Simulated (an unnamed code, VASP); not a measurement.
# Be2C: VASP beside the unnamed code

One calculation is typed for both programs; each brings its own data sets and cutoff. How far apart do they land?

Main program and level: unnamed code; plane waves, with VASP 6.6.1 beside it; single point at PBEsol.

The database entry behind the starting cell differs from later determinations by our own check (0.1 to 0.3 % short, probably kX units), so it need not match the best structure at ambient conditions.

## 1. Set-up

The structure is cubic, space group Fm-3m (No. 225). The conventional cell has a = 4.330 Å, b = 4.330 Å, c = 4.330 Å, α = 90.00°, β = 90.00°, γ = 90.00°. Nearest to C lie 8 Be at 1.87 Å. Be has 4 C at 1.87 Å nearest. Farther neighbours are not listed.

Structure file:

```
C Be
1.0
     0.00000    2.16500    2.16500
     2.16500    0.00000    2.16500
     2.16500    2.16500    0.00000
C Be
1 2
Direct
  0.00000 0.00000 0.00000
  0.75000 0.75000 0.75000
  0.25000 0.25000 0.25000
```

## 2. VASP: single point, PBEsol

A single point gives forces, pressure and levels at one fixed geometry, so differences don't come from the geometry; what else differs is listed under the comparison.

Lines of VASP's logs that name or quote its potential files are left out.

The input, INCAR:

```
SYSTEM = Be2C
PREC = Accurate
ENCUT = 520
EDIFF = 1E-05
NELM = 100
ISMEAR = 0
SIGMA = 0.05
LREAL = .FALSE.
ALGO = Normal
GGA = PS
NBANDS = 10
LORBIT = 11
LWAVE = .FALSE.
LCHARG = .FALSE.
KPAR = 4
```

The input, POSCAR:

```
Be2C
1.0
    0.0000000000      2.1650000000      2.1650000000
    2.1650000000      0.0000000000      2.1650000000
    2.1650000000      2.1650000000      0.0000000000
C Be
1 2
Direct
    0.0000000000      0.0000000000      0.0000000000
    0.7500000000      0.7500000000      0.7500000000
    0.2500000000      0.2500000000      0.2500000000
```

The input, KPOINTS:

```
Automatic mesh
0
Gamma
8 8 8
0 0 0
```

The projector-augmented-wave data sets are C and Be (PBE family, release 64).

Run with:

```
$ mpirun -np 4 vasp_std
```

Numbers of over 12 decimals in the logs are rounded to 6 here.

What it wrote:

```text
[banner, memory and clock lines left out]
running    4 mpi-ranks, on    1 nodes
 distrk:  each k-point on    1 cores,    4 groups
 distr:  one band on    1 cores,    1 groups

 POSCAR found type information on POSCAR C Be
 POSCAR found :  2 types and       3 ions
|                                                                             |
|               ----> ADVICE to this user running VASP <----                  |
|                                                                             |
|     You enforced a specific xc type in the INCAR file but a different       |
|     [... a line on the potential file left out ...]
|     I HOPE YOU KNOW WHAT YOU ARE DOING!                                     |
|                                                                             |

 LDA part: xc-table for (Slater+PW92), standard interpolation
 POSCAR, INCAR and KPOINTS ok, starting setup
 FFT: planning ... GRIDC
 FFT: planning ... GRID_SOFT
 FFT: planning ... GRID
 WAVECAR not read
 entering main loop
       N       E                     dE             d eps       ncg     rms          rms(c)
DAV:   1     0.438088399353E+01    0.43809E+01   -0.41130E+03   580   0.741E+02
DAV:   2    -0.187740112890E+02   -0.23155E+02   -0.22531E+02   820   0.128E+02
DAV:   3    -0.194481258180E+02   -0.67411E+00   -0.66969E+00   718   0.181E+01
DAV:   4    -0.194518961343E+02   -0.37703E-02   -0.37687E-02   760   0.159E+00
DAV:   5    -0.194519084503E+02   -0.12316E-04   -0.12316E-04   736   0.715E-02    0.523E+00
DAV:   6    -0.184725247034E+02    0.97938E+00   -0.29740E+00   614   0.882E+00    0.211E+00
DAV:   7    -0.184229044496E+02    0.49620E-01   -0.18102E-01   772   0.302E+00    0.125E+00
DAV:   8    -0.184104362371E+02    0.12468E-01   -0.11739E-02   658   0.107E+00    0.220E-01
DAV:   9    -0.184102386122E+02    0.19762E-03   -0.44124E-04   692   0.131E-01    0.119E-01
DAV:  10    -0.184102418706E+02   -0.32585E-05   -0.12788E-04   720   0.739E-02    0.790E-03
DAV:  11    -0.184102411193E+02    0.75134E-06   -0.67837E-06   332   0.162E-02
   1 F= -.18410241E+02 E0= -.18410241E+02  d E =-.189183E-10
```

OUTCAR, selected parts (step 2):

```text
ion  position               nearest neighbor table
   1  0.000  0.000  0.000-   2 1.87   2 1.87   2 1.87   2 1.87   3 1.87   3 1.87   3 1.87   3 1.87

  LATTYP: Found a face centered cubic cell.
 ALAT       =     4.3300000000

 Subroutine GETGRP returns: Found 48 space group operations
 (whereof 48 operations were pure point group operations)

The static configuration has the point symmetry O_h .

 Found     29 irreducible k-points:

   k-points           NKPTS =     29   k-points in BZ     NKDIM =     29   number of bands    NBANDS=     10

   dimension x,y,z NGX =    24 NGY =   24 NGZ =   24
   dimension x,y,z NGXF=    48 NGYF=   48 NGZF=   48

   ENCUT  =  520.0 eV  38.22 Ry    6.18 a.u.   5.69  5.69  5.69*2*pi/ulx,y,z

   NELECT =       8.0000    total number of electrons

 k-points in reciprocal lattice and weights: Automatic mesh
   0.00000000  0.00000000  0.00000000       0.002
   0.12500000  0.00000000  0.00000000       0.016
   0.25000000  0.00000000  0.00000000       0.016
   0.37500000  0.00000000  0.00000000       0.016
   0.50000000  0.00000000  0.00000000       0.008
   0.12500000  0.12500000  0.00000000       0.012
   0.25000000  0.12500000  0.00000000       0.047
   0.37500000  0.12500000  0.00000000       0.047
   0.50000000  0.12500000  0.00000000       0.047
[...]
-0.37500000  0.50000000  0.12500000       0.023
  -0.25000000  0.50000000  0.25000000       0.012

 average (electrostatic) potential at core
       1 -46.2150       2 -31.8783       3 -31.8783

 E-fermi :   7.8886

 k-point     1 :       0.0000    0.0000    0.0000
  band No.  band energies     occupation
      1      -7.3420      2.00000
      2       7.6887      2.00000
      3       7.6887      2.00000
      4       7.6887      2.00000
      5      11.7725      0.00000
      6      11.7725      0.00000
      7      11.7725      0.00000
      8      14.3892      0.00000
      9      20.7678      0.00000
    ...

 k-point     2 :       0.1250    0.0000    0.0000
  band No.  band energies     occupation
      1      -7.0927      2.00000
      2       5.7978      2.00000
      3       7.2413      2.00000
      4       7.2413      2.00000
      5      12.4184      0.00000
      6      12.4184      0.00000
      7      12.8797      0.00000
      8      14.9763      0.00000
      9      19.4021      0.00000
    ...

 k-point     3 :       0.2500    0.0000    0.0000
  band No.  band energies     occupation
      1      -6.3615      2.00000
      2       2.8384      2.00000
      3       6.5158      2.00000
      4       6.5158      2.00000
      5      13.1253      0.00000
      6      13.1253      0.00000
      7      13.8401      0.00000
      8      16.2286      0.00000
      9      18.9107      0.00000
    ...

  Total       -0.2565478     -0.2565478     -0.2565478      0.0000000      0.0000000     -0.0000000
  in kB      -20.2523362    -20.2523362    -20.2523362      0.0000000      0.0000000     -0.0000000
  external PRESSURE =     -20.2523362 kB  Pullay stress =       0.0000000 kB

  energy-cutoff  :      520.00
  volume of cell :       20.30
      direct lattice vectors                 reciprocal lattice vectors
     0.000000000  2.165000000  2.165000000    -0.230946882  0.230946882  0.230946882
     2.165000000  0.000000000  2.165000000     0.230946882 -0.230946882  0.230946882
     2.165000000  2.165000000  0.000000000     0.230946882  0.230946882 -0.230946882

 POSITION                                       TOTAL-FORCE (eV/Angst)
 -----------------------------------------------------------------------------------
      0.00000      0.00000      0.00000         0.000000     -0.000000      0.000000
      3.24750      3.24750      3.24750         0.000000      0.000000      0.000000
      1.08250      1.08250      1.08250        -0.000000     -0.000000     -0.000000
 -----------------------------------------------------------------------------------
    total drift:                               -0.000000     -0.000000      0.000000

  FREE ENERGIE OF THE ION-ELECTRON SYSTEM (eV)
  ---------------------------------------------------
  free  energy   TOTEN  =       -18.4102411193 eV

  energy  without entropy=      -18.4102411193  energy(sigma->0) =      -18.41024112

 total charge
# of ion       s       p       d       tot
------------------------------------------
    1        0.800   1.688   0.000   2.489
    2        0.427   0.848   0.000   1.275
    3        0.427   0.848   0.000   1.275
--------------------------------------------------
tot          1.654   3.385   0.000   5.039

[... 3 further parts left out ...]
```

The run ends at a pressure of -2.03 GPa.

## 3. The unnamed code: single point, PBEsol

The unnamed code runs on its default PAW (the set named soft_2) files.

The same cell, functional, mesh and smearing now go to the unnamed code, which takes its cutoff from its data sets.

The input, input.yaml:

```yaml
crystal:
  lattice:
    - [0.0, 2.165, 2.165]
    - [2.165, 0.0, 2.165]
    - [2.165, 2.165, 0.0]
  atoms:
    - { symbol: C, position: [0.0, 0.0, 0.0] }
    - { symbol: Be, position: [0.75, 0.75, 0.75] }
    - { symbol: Be, position: [0.25, 0.25, 0.25] }
hamiltonian:
  xc: pbesol
  pseudopotentials: { kind: paw }
kpoints:
  mp_grid: { grid: [8, 8, 8] }
scf:
  occupations: { method: gaussian, width: 0.05 }
  n_extra_bands: 4
output:
  forces: true
  stress: true
  eigenvalues: true
  write_density: true
  write_potential: true
  elf: true
  volumetric_format: npy
```

Run with:

```
$ dft run input.yaml --threads 2 --pin off --max-ram 4608MiB --backend cpu --events-out ev --progress --plain --runs-dir out
```

What it wrote:

```text
scf.n_extra_bands = 4 over 4 filled bands (N_el = 8.0): the run solves 8 bands
Engine: dft, aarch64-unknown-linux-gnu
Pseudopotentials: kind: paw
Pseudopotential: C, paw, valence charge 4, recommended cutoff 420 eV (normal), C.paw
Pseudopotential: Be, paw, valence charge 2, recommended cutoff 420 eV (normal), Be.paw
Functional definition: PBEsol
  exchange = pbesol_x
  correlation = pbesol_c
Crystal: 3 atoms, lattice volume = 20.296 Å³
Basis set: ecut = 420 eV, 411 PW (Γ), exchange–correlation on 48×48×48 points (8 copies of the dense FFT grid, shifted against one another)
Bands: 8, of which v1, the nominal top of the filled ones, is band 4 counted from 1 (3 counted from 0)
Symmetry: 48 space group operations
Space group: Fm-3m (ITA 225), of the structure as read, at distance tolerance 2.7e-5 Å
k-points: 29 of 512
Non-local potential: C, projectors of the file, l = 0: 2, l = 1: 2, l = 2: 1
Non-local potential: Be, projectors of the file, l = 0: 2, l = 1: 2, l = 2: 1
PAW form: soft (Blöchl's): semilocal exchange-correlation on the pseudo side does not see the compensation charge
PAW frozen core: C, regenerated for the run's functional, and the local potential with it (the file was generated under x = pbe(κ = 0.804, μ = 0.219515), c = pbe(β = 0.066725))
PAW frozen core: Be, regenerated for the run's functional, and the local potential with it (the file was generated under x = pbe(κ = 0.804, μ = 0.219515), c = pbe(β = 0.066725))
PAW one-centre angular grid: C, 110 points (default); XC on 64 Gauss nodes
PAW one-centre angular grid: Be, 110 points (default); XC on 64 Gauss nodes
Initial density: superposition of atomic densities (neutral atoms: chi_scale 0, normalization atom), corrected by the library's trained network
Initial wavefunctions: pseudopotential atomic-orbital guess
Functional: x = pbesol(κ = 0.804, μ = 0.123457), c = pbesol(β = 0.046)
SCF iter   1: F=—  HF=-428.168319 eV  |F-HF|=—  |Δ(HF+E_count)|=         —  Δρ=5.27e-3  dr2=6.91e-3  ethr=1.77e-3  ⟨swp⟩=5.2  Hψ=1720  notcnv=0
preconditioner: auto → none  [insulator: Δε(μ)=1.008 eV  Ē_g=13.850 eV  σ=0.050 eV  W_gap=1.00  n_scr=0 (ndim 8)  ℏωp=23.3 eV  f_vac=0.000  D(μ)=0.00/eV (n_scr^D=0)  ε∞_Penn≈3.8]
SCF iter   2: F=—  HF=-428.166238 eV  |F-HF|=—  |Δ(HF+E_count)|=   2.08e-3  Δρ=1.35e-3  dr2=2.76e-4  ethr=8.63e-5  ⟨swp⟩=2.3  Hψ=553  notcnv=0
SCF iter   3: F=—  HF=-428.166117 eV  |F-HF|=—  |Δ(HF+E_count)|=   1.21e-4  Δρ=4.20e-4  dr2=2.36e-5  ethr=3.45e-6  ⟨swp⟩=2.6  Hψ=336  notcnv=0
SCF iter   4: F=—  HF=-428.166073 eV  |F-HF|=—  |Δ(HF+E_count)|=   4.38e-5  Δρ=4.09e-5  dr2=1.39e-7  ethr=2.95e-7  ⟨swp⟩=2.0  Hψ=319  notcnv=0
iter 5 did not close the SCF: its close was put off for the readings that it lacked (scf_convergence_deferred on its scf_iter line)
SCF iter   5: F=-428.166073 eV  HF=-428.166073 eV  |F-HF|=1.62e-9  |Δ(HF+E_count)|=   1.71e-7  Δρ=3.39e-6  dr2=2.38e-9  ethr=1.74e-9  ⟨swp⟩=2.6  Hψ=358  notcnv=0
SCF iter   6: F=-428.166073 eV  HF=-428.166073 eV  |F-HF|=6.25e-13  |Δ(HF+E_count)|=  8.64e-10  Δρ=9.42e-8  dr2=1.31e-12  ethr=2.97e-11  ⟨swp⟩=3.9  Hψ=983  notcnv=0
SCF 1 converged in 6 iterations: F = -428.166073 eV  dr2 = 1.31e-12
  greatest PAW one-centre occupation: 0.619 electrons in one spin orbital (limit 2), on the C atom at site 0 (counted from 0), in its partial waves of l = 0
SCF converged after 6 iterations
Free energy (F): -428.166073 eV
Harris-Foulkes:  -428.166073 eV  (|F-HF|=6.25e-13)
Internal energy: -428.166073 eV  (E = F + TS)
E sigma→0 (E₀):  -428.166073 eV
Fermi energy:    10.071785 eV
--- Per-component energies (eV) ---
  E_band       = 24.762070
  E_kinetic    = 134.995354
  E_local      = -86.953651  (includes V_loc(G=0)·N_el)
  E_nonlocal   = 35.299158
  E_hartree    = 27.092263
  E_xc         = -88.718791
  E_vxc        = -103.280356  (∫ρ·V_xc dr)
  E_paw        = -209.788192  (= ΣΔE_a)
  E_vpaw       = -9.482979  (= ΣTr[D̂ρ^β])
  E_aug_tail   = 0.000008  (compensation charges beyond the density's cutoff)
  E_ewald      = -240.132385
  E_core_change = 0.040163  (= ΣΔE_core)
  E_smearing   = -0.000000  (= −TS)
  E_closure    = 0.000000  (closes the sum)
  Σ components = -428.166073   (vs F -428.166073, Δ=0.00e0)
--- Forces (eV/Å), atoms counted from 1 ---
  atom   1  C     -0.00000000    -0.00000000     0.00000000
  atom   2  Be    -0.00000000     0.00000000     0.00000000
  atom   3  Be    -0.00000000     0.00000000    -0.00000000
  max |Σ_I F_I| component: 4.63e-17 eV/Å
--- Stress (GPa, compression-positive) ---
       -2.707218      -0.000000       0.000000
       -0.000000      -2.707218       0.000000
        0.000000       0.000000      -2.707218
  P = ⅓ Tr σ = -2.7072 GPa (-27.072 kbar)
--- Band table (eV; the first three rows and the last of 29) ---
  k-point 0: bands = ["-5.4826", "9.5357", "9.5357", "9.5357", "13.6284", "13.6284", "13.6284", "16.2291"]
  k-point 1: bands = ["-5.2337", "7.6487", "9.0899", "9.0899", "14.2731", "14.2731", "14.7310", "16.8192"]
  k-point 2: bands = ["-4.5038", "4.6912", "8.3650", "8.3650", "14.9801", "14.9801", "15.6846", "18.0770"]
  k-point 28: bands = ["-1.5256", "3.2325", "3.6216", "3.6216", "15.1681", "17.6272", "19.0397", "19.0397"]
```

Elapsed: 1.1 s, on 2 threads of Arm Neoverse V1, shared host; peak memory 0.25 GiB; 1.5 s of CPU time.

The run ends at a pressure of -2.71 GPa.

## 4. Side by side

Known differences besides the potentials themselves: the cutoff is 420 eV in the unnamed code and 520 eV in VASP; the unnamed code makes its cores anew for this functional, VASP keeps those of its PBE data sets; VASP leaves aspherical gradient terms in its spheres out (LASPH is not set), the unnamed code keeps them. Total energies have different zeros and are not compared.

The two programs side by side:

```csv
quantity,unnamed code,VASP,difference
pressure (GPa),-2.71,-2.03,-0.68
pressure without the unnamed code's Pulay correction (GPa),-2.98,-2.03,-0.96
gap on the k mesh (eV),1.072,1.059,+0.013
```

A gap on the mesh is an upper bound, since the band edges may lie between its points. The unnamed code's pressure holds a Pulay correction of 0.27 GPa; VASP's holds none.

## 5. What came out

| Property | Result |
| --- | --- |
| difference in gap on the k mesh (single point, PBEsol) | 0.013 eV |
| difference in pressure (single point, PBEsol) | -0.68 GPa |

**Reading.** The difference in pressure is -0.68 GPa (single point, PBEsol), within the 1 GPa picked in this series as the mark of a large difference. How closely two codes agree says nothing of how well the functional describes the real material.

[Lines on the potential files, build, host, timing and source positions are cut from VASP's logs without a mark.]

[Logs are printed without paths, hosts, clocks, repeated set-up lines and the standing remarks that a program may print on its own settings, such as how far it seeks lower states.]

[Hosts, paths, dates, database ids (printed as entryN), source tags and the programs' standing remarks are cut or masked in the printed files.]
